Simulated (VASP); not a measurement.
# Sb7Mo3 (Im-3m) in VASP: a series of runs

The runs below take Sb7Mo3 through single point, with PBEsol.

Program: VASP 6.6.1. These are calculated values, not measurements. Logs are shortened: lines on timing, memory, paths and dates and some standing lists are left out, and cuts for length are marked.

**1. The cell of the first run**

The structure is cubic, space group Im-3m (No. 229). The conventional cell has a = 9.141 Å, b = 9.141 Å, c = 9.141 Å, α = 90.00°, β = 90.00°, γ = 90.00°. Sb (site symmetry -4m2) has 4 Mo at 2.70 Å and 12 Sb at 3.23 to 3.52 Å within 3.6 Å. Sb (site symmetry 3m) has 3 Mo at 2.67 Å and 10 Sb at 2.77 to 3.52 Å within 3.6 Å. Mo (site symmetry 4mm) has 8 Sb at 2.67 to 2.70 Å and 1 Mo at 2.88 Å within 3.5 Å.

**2. Single point, PBEsol (19.10 Å³/atom)**

The input, INCAR:

```
  PREC = Accurate
  ENCUT = 520
  EDIFF = 1E-6
  ISMEAR = 0
  SIGMA = 0.1
  LREAL = Auto
  LASPH = T
  NELM = 100
  ALGO = Normal
  ISIF = 2
  LWAVE = F
  LCHARG = F
  GGA = PS
  NBANDS = 93
```

The input, KPOINTS:

```
Automatic mesh
0
Gamma
  6 6 6
```

The input, POSCAR:

```
Sb7Mo3
1.0
   -4.5705775871      4.5705775871      4.5705775871
    4.5705775871     -4.5705775871      4.5705775871
    4.5705775871      4.5705775871     -4.5705775871
Sb Mo
14 6
Direct
    0.7500000000      0.2500000000      0.5000000000
    0.5000000000      0.2500000000      0.7500000000
    0.5000000000      0.7500000000      0.2500000000
    0.2500000000      0.5000000000      0.7500000000
    0.7500000000      0.5000000000      0.2500000000
    0.2500000000      0.7500000000      0.5000000000
    0.3253035072      0.3253035072      0.3253035072
    0.0000000000      0.0000000000      0.3253035072
    0.3253035072      0.0000000000      0.0000000000
    0.0000000000      0.3253035072      0.0000000000
    0.6746964928      0.0000000000      0.0000000000
    0.0000000000      0.6746964928      0.0000000000
    0.0000000000      0.0000000000      0.6746964928
    0.6746964928      0.6746964928      0.6746964928
    0.3423609180      0.3423609180      0.0000000000
    0.0000000000      0.3423609180      0.3423609180
    0.0000000000      0.6576390820      0.6576390820
    0.6576390820      0.0000000000      0.6576390820
    0.3423609180      0.0000000000      0.3423609180
    0.6576390820      0.6576390820      0.0000000000
```

Potentials or basis: VASP PAW PBE potentials, release 64 (Sb, Mo_sv).

On the command line:

```bash
$ cat potpaw_PBE.64/Sb/POTCAR potpaw_PBE.64/Mo_sv/POTCAR > POTCAR
$ mpirun -np 1 vasp_std > vasp.out
```

OUTCAR:

```text
PREC = Accurate
   ENCUT = 520
   EDIFF = 1E-6
   ISMEAR = 0
   LREAL = Auto
   LASPH = T
   NELM = 100
   ISIF = 2
   GGA = PS

 ion  position               nearest neighbor table
   1  0.750  0.250  0.500-  17 2.70  19 2.70  18 2.70  16 2.70   4 3.23   3 3.23   5 3.23   2 3.23
                            14 3.52   7 3.52   8 3.52  10 3.52  12 3.52   9 3.52  11 3.52  13 3.52
   2  0.500  0.250  0.750-  20 2.70  18 2.70  19 2.70  15 2.70   6 3.23   5 3.23   1 3.23   4 3.23
                            14 3.52  13 3.52  10 3.52  11 3.52  12 3.52   7 3.52   8 3.52   9 3.52
   3  0.500  0.750  0.250-  15 2.70  18 2.70  19 2.70  20 2.70   1 3.23   5 3.23   6 3.23   4 3.23
                             8 3.52   7 3.52  11 3.52  13 3.52  14 3.52   9 3.52  10 3.52  12 3.52
   4  0.250  0.500  0.750-  20 2.70  16 2.70  17 2.70  15 2.70   1 3.23   6 3.23   2 3.23   3 3.23
                            13 3.52  14 3.52  10 3.52  11 3.52  12 3.52   8 3.52   7 3.52   9 3.52
   5  0.750  0.500  0.250-  15 2.70  16 2.70  17 2.70  20 2.70   6 3.23   3 3.23   1 3.23   2 3.23
                             8 3.52   7 3.52  12 3.52  13 3.52  14 3.52  10 3.52   9 3.52  11 3.52
   6  0.250  0.750  0.500-  16 2.70  18 2.70  17 2.70  19 2.70   2 3.23   5 3.23   4 3.23   3 3.23
                            14 3.52   7 3.52   8 3.52   9 3.52  11 3.52  10 3.52  12 3.52  13 3.52
   7  0.325  0.325  0.325-  16 2.67  19 2.67  15 2.67  14 2.77   9 2.97  10 2.97   8 2.97   5 3.52
                             3 3.52   6 3.52   1 3.52   4 3.52   2 3.52
   8  0.000  0.000  0.325-  16 2.67  19 2.67  20 2.67  13 2.77  11 2.97  12 2.97   7 2.97   5 3.52
                             3 3.52   2 3.52   4 3.52   6 3.52   1 3.52
   9  0.325  0.000  0.000-  17 2.67  19 2.67  15 2.67  11 2.77   7 2.97  12 2.97  13 2.97   5 3.52
[... 9 lines left out ...]
  14  0.675  0.675  0.675-  17 2.67  18 2.67  20 2.67   7 2.77  11 2.97  12 2.97  13 2.97   4 3.52
                             2 3.52   6 3.52   3 3.52   1 3.52   5 3.52
  15  0.342  0.342  0.000-   7 2.67   9 2.67  10 2.67  13 2.67   3 2.70   5 2.70   4 2.70   2 2.70
                            20 2.88
  16  0.000  0.342  0.342-   7 2.67   8 2.67  10 2.67  11 2.67   6 2.70   5 2.70   1 2.70   4 2.70
                            17 2.88
  17  0.000  0.658  0.658-   9 2.67  12 2.67  13 2.67  14 2.67   1 2.70   5 2.70   6 2.70   4 2.70
                            16 2.88
  18  0.658  0.000  0.658-  10 2.67  11 2.67  13 2.67  14 2.67   6 2.70   3 2.70   1 2.70   2 2.70
                            19 2.88
  19  0.342  0.000  0.342-   7 2.67   8 2.67   9 2.67  12 2.67   1 2.70   3 2.70   6 2.70   2 2.70
                            18 2.88
  20  0.658  0.658  0.000-   8 2.67  11 2.67  12 2.67  14 2.67   2 2.70   4 2.70   3 2.70   5 2.70
                            15 2.88

  LATTYP: Found a body centered cubic cell.
 ALAT       =     9.1411551742

  Lattice vectors:

 A1 = (  -4.5705775871,   4.5705775871,   4.5705775871)
 A2 = (   4.5705775871,  -4.5705775871,   4.5705775871)
 A3 = (   4.5705775871,   4.5705775871,  -4.5705775871)

Analysis of symmetry for initial positions (statically):
=====================================================================
 Subroutine PRICEL returns:
 Original cell was already a primitive cell.
[... 167 lines left out ...]
   IMIX   =      4    mixing-type and parameters
     AMIX     =   0.40;   BMIX     =  1.00
     AMIX_MAG =   1.60;   BMIX_MAG =  1.00
  volume/ion in A,a.u.               =      19.10       128.87
  Fermi-wavevector in a.u.,A,eV,Ry     =   1.209458  2.285543 19.902435  1.462788
  Thomas-Fermi vector in A             =   2.345034
   LORBIT       =      0    0 simple, 1 ext, 2 COOP (PROOUT), +10 PAW based schemes
   GGA     = PS    functional components
   LHFCALC =     F    Hartree Fock is set to
   AEXX    =    0.0000 exact exchange contribution
   IVDW    =     0    specifies the selected vdW correction
   LEPSILON=     F    determine dielectric tensor
   LRPA    =     F    only Hartree local field effects (RPA)
 non-spin polarized calculation
 Gauss-broadening in eV      SIGMA  =   0.10
  energy-cutoff  :      520.00
  volume of cell :      381.92
 maximum number of plane-waves:     10332
   NGX = 29   NGY = 29   NGZ = 29

 number of electron     154.0000022 magnetization

 Free energy of the ion-electron system (eV)
  ---------------------------------------------------
  ext. energy  EPLUGINS =         0.00000000
  ---------------------------------------------------
  free energy    TOTEN  =      -132.76581555 eV

  energy without entropy =     -132.67485270  energy(sigma->0) =     -132.72033412

 E-fermi :  11.4602     XC(G=0): -11.9183

 val. band max:       11.4444207088   @ k =   0.3333   0.1667   0.1667
 cond. band min:      11.4655071286   @ k =   0.5000   0.0000   0.0000
 fundamental gap:      0.0210864198
 Fermi energy:        11.4602327232

 k-point     1 :       0.0000    0.0000    0.0000
  band No.  band energies     occupation
      1     -48.4253      2.00000
      2     -48.4244      2.00000
      3     -48.4244      2.00000
      4     -48.3916      2.00000
      5     -48.3916      2.00000
      6     -48.3916      2.00000
[... 1461 lines left out ...]
     88      14.1731      0.00000
     89      14.2249      0.00000
 [bands above 89 left out]

------------------------ aborting loop because EDIFF is reached ----------------------------------------

  FORCE on cell =-STRESS in cart. coord.  units (eV):
  Direction    XX          YY          ZZ          XY          YZ          ZX
  --------------------------------------------------------------------------------------
  -------------------------------------------------------------------------------------
  Total       50.3185375     50.3185375     50.3185375      0.0000000      0.0000000     -0.0000000
  in kB      211.0888744    211.0888744    211.0888744      0.0000000      0.0000000     -0.0000000
  external PRESSURE =     211.0888744 kB  Pullay stress =       0.0000000 kB

 VOLUME and BASIS-vectors are now :
 -----------------------------------------------------------------------------
  energy-cutoff  :      520.00
  volume of cell :      381.92
      direct lattice vectors                 reciprocal lattice vectors
    -4.570577587  4.570577587  4.570577587     0.000000000  0.109395364  0.109395364
     4.570577587 -4.570577587  4.570577587     0.109395364  0.000000000  0.109395364
     4.570577587  4.570577587 -4.570577587     0.109395364  0.109395364  0.000000000

 POSITION                                       TOTAL-FORCE (eV/Angst)
 -----------------------------------------------------------------------------------
      0.00000      4.57058      2.28529        -0.000000     -0.000000     -0.000000
      2.28529      4.57058      0.00000        -0.000000     -0.000000      0.000000
      2.28529      0.00000      4.57058        -0.000000     -0.000000     -0.000000
      4.57058      2.28529      0.00000        -0.000000     -0.000000      0.000000
      0.00000      2.28529      4.57058        -0.000000     -0.000000      0.000000
      4.57058      0.00000      2.28529        -0.000000     -0.000000      0.000000
[... 12 lines left out ...]
      0.00000      3.12957      0.00000        -0.000000     -0.017997      0.000000
      0.00000      0.00000      6.01158        -0.000000     -0.000000      0.017997
 -----------------------------------------------------------------------------------
    total drift:                               -0.000000     -0.000000     -0.000000

  FREE ENERGIE OF THE ION-ELECTRON SYSTEM (eV)
  ---------------------------------------------------
  free  energy   TOTEN  =      -132.7658155518 eV

  energy  without entropy=     -132.6748526973  energy(sigma->0) =     -132.72033412
```

Wall time 8.2 min (1 thread of AMD EPYC 9R45 (Zen 5), shared host); peak memory 0.65 GiB.

Results:

| Property | Result |
| --- | --- |
| Free energy | -132.7658 eV |
| Pressure | 21.1 GPa |
| Largest force | 0.018 eV/Å |
| Band gap on the k mesh | zero (bands 77 and 78 overlap by 0.38 eV) |

Forces in eV/Å, atoms in the order of the input:
```
Sb   0.000  0.000  0.000
Sb   0.000  0.000  0.000
Sb   0.000  0.000  0.000
Sb   0.000  0.000  0.000
Sb   0.000  0.000  0.000
Sb   0.000  0.000  0.000
Sb  -0.008 -0.008 -0.008
Sb  -0.008 -0.008  0.008
Sb   0.008 -0.008 -0.008
Sb  -0.008  0.008 -0.008
Sb  -0.008  0.008  0.008
Sb   0.008 -0.008  0.008
Sb   0.008  0.008 -0.008
Sb   0.008  0.008  0.008
Mo   0.000  0.000 -0.018
Mo  -0.018  0.000  0.000
Mo   0.018  0.000  0.000
Mo   0.000  0.018  0.000
Mo   0.000 -0.018  0.000
Mo   0.000  0.000  0.018
```

Levels at points of the mesh, in eV from the Fermi level:
```csv
k point,band 74,band 75,band 76,band 77,band 78,band 79,band 80,band 81
"(0.00, 0.00, 0.00)",-0.63,-0.63,-0.49,0.23,0.23,0.23,1.67,2.27
"(0.50, 0.00, 0.00)",-0.15,-0.08,-0.08,-0.07,0.01,0.36,1.71,2.18
"(0.50, 0.50, 0.50)",-0.18,-0.18,0.18,0.18,0.18,0.43,1.57,1.97
```

Caveat: the cell stands under pressure; the PAW data sets were made with another functional, which shifts forces and pressure a little; spin-orbit coupling is left out, which moves the levels of the heavy elements.

**3. Single point, PBEsol (19.75 Å³/atom)**

This run uses another cell than the first one, of 19.75 Å³/atom.

The input, INCAR:

```
SYSTEM = Sb7Mo3
  ALGO = Normal
  EDIFF = 1E-6
  ENCUT = 520
  GGA = PS
  ISIF = 2
  ISMEAR = 0
  LASPH = .True.
  LCHARG = .False.
  LREAL = Auto
  LWAVE = .False.
  NBANDS = 93
  NELM = 80
  PREC = Accurate
  SIGMA = 0.1
```

The input, KPOINTS:

```
k-points
0
Gamma
  6 6 6
  0 0 0
```

The input, POSCAR:

```
Sb7Mo3
1.0
   -4.6219366903      4.6219366903      4.6219366903
    4.6219366903     -4.6219366903      4.6219366903
    4.6219366903      4.6219366903     -4.6219366903
Sb Mo
14 6
Direct
    0.7500000000      0.2500000000      0.5000000000
    0.5000000000      0.2500000000      0.7500000000
    0.5000000000      0.7500000000      0.2500000000
    0.2500000000      0.5000000000      0.7500000000
    0.7500000000      0.5000000000      0.2500000000
    0.2500000000      0.7500000000      0.5000000000
    0.3245462717      0.3245462717      0.3245462717
    0.0000000000      0.0000000000      0.3245462717
    0.3245462717      0.0000000000      0.0000000000
    0.0000000000      0.3245462717      0.0000000000
    0.6754537283      0.0000000000      0.0000000000
    0.0000000000      0.6754537283      0.0000000000
    0.0000000000      0.0000000000      0.6754537283
    0.6754537283      0.6754537283      0.6754537283
    0.3423907885      0.3423907885      0.0000000000
    0.0000000000      0.3423907885      0.3423907885
    0.0000000000      0.6576092115      0.6576092115
    0.6576092115      0.0000000000      0.6576092115
    0.3423907885      0.0000000000      0.3423907885
    0.6576092115      0.6576092115      0.0000000000
```

Potentials or basis: VASP PAW PBE potentials, release 64 (Sb, Mo_sv).

On the command line:

```bash
$ cat potpaw_PBE.64/Sb/POTCAR potpaw_PBE.64/Mo_sv/POTCAR > POTCAR
$ mpirun -np 1 vasp_std > vasp.out
```

Wall time 8.3 min (1 thread of AMD EPYC 9R45 (Zen 5), shared host); peak memory 0.66 GiB.

The run converged. Its results:

| Property | Result |
| --- | --- |
| Free energy | -134.2040 eV |
| Pressure | 14.5 GPa |
| Largest force | 0.010 eV/Å |
| Band gap on the k mesh | zero (bands 77 and 78 overlap by 0.37 eV) |

Forces on the atoms (eV/Å):
```
Sb   0.000  0.000  0.000
Sb   0.000  0.000  0.000
Sb   0.000  0.000  0.000
Sb   0.000  0.000  0.000
Sb   0.000  0.000  0.000
Sb   0.000  0.000  0.000
Sb   0.004  0.004  0.004
Sb   0.004  0.004 -0.004
Sb  -0.004  0.004  0.004
Sb   0.004 -0.004  0.004
Sb   0.004 -0.004 -0.004
Sb  -0.004  0.004 -0.004
Sb  -0.004 -0.004  0.004
Sb  -0.004 -0.004 -0.004
Mo   0.000  0.000 -0.010
Mo  -0.010  0.000  0.000
Mo   0.010  0.000  0.000
Mo   0.000  0.010  0.000
Mo   0.000 -0.010  0.000
Mo   0.000  0.000  0.010
```

Levels at points of the mesh, in eV from the Fermi level:
| k point | band 75 | band 76 | band 77 | band 78 | band 79 | band 80 |
| --- | --- | --- | --- | --- | --- | --- |
| (0.00, 0.00, 0.00) | -0.62 | -0.45 | 0.22 | 0.22 | 0.22 | 1.55 |
| (0.50, 0.00, 0.00) | -0.09 | -0.08 | -0.06 | 0.01 | 0.35 | 1.65 |
| (0.50, 0.50, 0.50) | -0.17 | 0.17 | 0.17 | 0.17 | 0.43 | 1.52 |

Caveat: the cell stands under pressure; the PAW data sets were made with another functional, which shifts forces and pressure a little; spin-orbit coupling is left out, which moves the levels of the heavy elements.

The gap in the log of VASP goes by the Fermi energy; the results here count the filled bands.